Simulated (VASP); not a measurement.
# YHSe (strained database structure): one PBE single-point calculation in two programs

```xyz
3
Lattice="3.8389 0.0000 0.0000 -1.9195 3.2159 0.0000 0.0000 0.0000 3.9188" Properties=species:S:1:pos:R:3 pbc="T T T"
Y     0.0000   -0.0017    0.0000
H     0.0000    2.1523    0.0000
Se    1.9195    1.0653    1.9594
```

Datasets and cutoffs are each program's own. VASP's cell holds 18 valence electrons and the unnamed code's 28. The unnamed code's stress includes a Pulay correction; VASP's doesn't.

Cutoffs: 520 eV in VASP, 420 eV in the unnamed code. k meshes: 12×12×6 and 12×12×6.

```json
{"": "gap between bands v and c", "VASP": "1.73 eV", "unnamed code": "1.74 eV"}
{"": "least direct gap", "VASP": "1.80 eV", "unnamed code": "1.81 eV"}
{"": "pressure", "VASP": "3.2 GPa", "unnamed code": "3.2 GPa"}
{"": "largest force", "VASP": "0.01 eV/Å", "unnamed code": "0.01 eV/Å"}
```

Band v is the last that the valence electrons fill when counted band by band, and c is the next. Levels in eV from the top of v, the unnamed code:

```json
{"point": "Γ", "v−1": "-1.45", "v": "-1.23", "c": "1.74", "c+1": "3.86"}
{"point": "M", "v−1": "-2.11", "v": "-1.17", "c": "2.78", "c+1": "3.60"}
{"point": "K", "v−1": "-2.35", "v": "-0.70", "c": "2.18", "c+1": "2.91"}
{"point": "A", "v−1": "-0.85", "v": "0.00", "c": "1.81", "c+1": "2.14"}
{"point": "L", "v−1": "-3.17", "v": "-2.06", "c": "3.93", "c+1": "5.04"}
{"point": "H", "v−1": "-3.02", "v": "-2.40", "c": "4.38", "c+1": "4.65"}
```

VASP:

```csv
point,v−1,v,c,c+1
Γ,-1.45,-1.23,1.73,3.85
M,-2.12,-1.17,2.77,3.59
K,-2.35,-0.70,2.17,2.91
A,-0.85,0.00,1.80,2.13
L,-3.17,-2.07,3.92,5.03
H,-3.03,-2.41,4.35,4.64
```

Forces (eV/Å), VASP:

| atom | Fx | Fy | Fz |
| --- | --- | --- | --- |
| Y | 0.000 | -0.005 | 0.000 |
| H | 0.000 | 0.015 | 0.000 |
| Se | 0.000 | -0.010 | 0.000 |

unnamed code:

| atom | Fx | Fy | Fz |
| --- | --- | --- | --- |
| Y | 0.000 | -0.005 | 0.000 |
| H | 0.000 | 0.015 | 0.000 |
| Se | 0.000 | -0.010 | 0.000 |

Timing: the PBE single point behind this (3 atoms in its input) took 2.2 min (wall time) on one MPI rank of Intel Xeon Platinum 8488C. The command was `mpirun -np 1 vasp_std`. The host was shared with other jobs.
